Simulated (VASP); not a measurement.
Runs of VASP 6.6.1 on DyCuTe2. The structure is trigonal, space group P3m1 (No. 156). The conventional cell has a = 4.340 Å, b = 4.340 Å, c = 6.885 Å, α = 90.00°, β = 90.00°, γ = 120.00°. Cu (site symmetry 3m) is surrounded by 4 Te at 2.59 to 2.62 Å. Dy (site symmetry 3m) is surrounded by 6 Te at 3.02 to 3.14 Å. Around Te (site symmetry 3m) lie 1 Cu at 2.62 Å. Around Te (site symmetry 3m) lie 3 Cu at 2.59 Å. The cell comes from a database or a generator and needn't be the stable form of this composition.

```tsv
spin	U	fixed moment (μB)	gap on the mesh (eV)	pressure (GPa)	moment (μB)	largest force (eV/Å)
collinear, ferromagnetic start	Cu d U = 4 eV, Dy f U = 4 eV	3	-	-1.8	3.00	0.74
collinear, ferromagnetic start	Cu d U = 4 eV, Dy f U = 4 eV	-	none	(a)	4.92	0.08
collinear, antiferromagnetic start	Cu d U = 3 eV, Dy f U = 3 eV	-	none	-1.4	4.89	(c)
collinear, ferrimagnetic start	Cu d U = 4 eV, Dy f U = 4 eV	-	none	-0.8	4.66	0.38
collinear, ferromagnetic start	Cu d U = 3 eV, Dy f U = 3 eV	-	none	-1.4	4.88	(b)
```

Alike in all rows: task single point; level PBEsol+U; potentials or basis VASP PAW PBE potentials, release 64 (Cu, Dy, Te); cell as given; k mesh 5 × 5 × 3; cutoff (eV) 520; smearing gaussian 0.05 eV.

Question: Estimate the missing entries.

Answer: (a) -1.5; (b) 0.11; (c) 0.14.

Caveats: the magnetic or orbital state may not be the lowest; the PAW data sets were made with another functional, which shifts forces and pressure a little; spin-orbit coupling is left out, which moves the levels of the heavy elements; a cell with one magnetic atom can't hold antiferromagnetic order, which such compounds often take; the moment is held away from its start (some runs); the total moment is fixed, so each spin has its own Fermi level (some runs).

A k mesh can miss the band edges, and the runs leave out spin-orbit coupling on Dy, Te.

A gap of «none» marks a metal or a gap under the smearing width.

Run times: 5 timed runs behind this (PBEsol+U single point; inputs of 4 atoms) took 2.3 to 4.3 min of wall time each (median 2.9 min), on one MPI rank of Intel Xeon 6975P-C (Granite Rapids). Launch command: `mpirun -np 1 vasp_std > vasp.out`. The hosts were shared with other jobs.
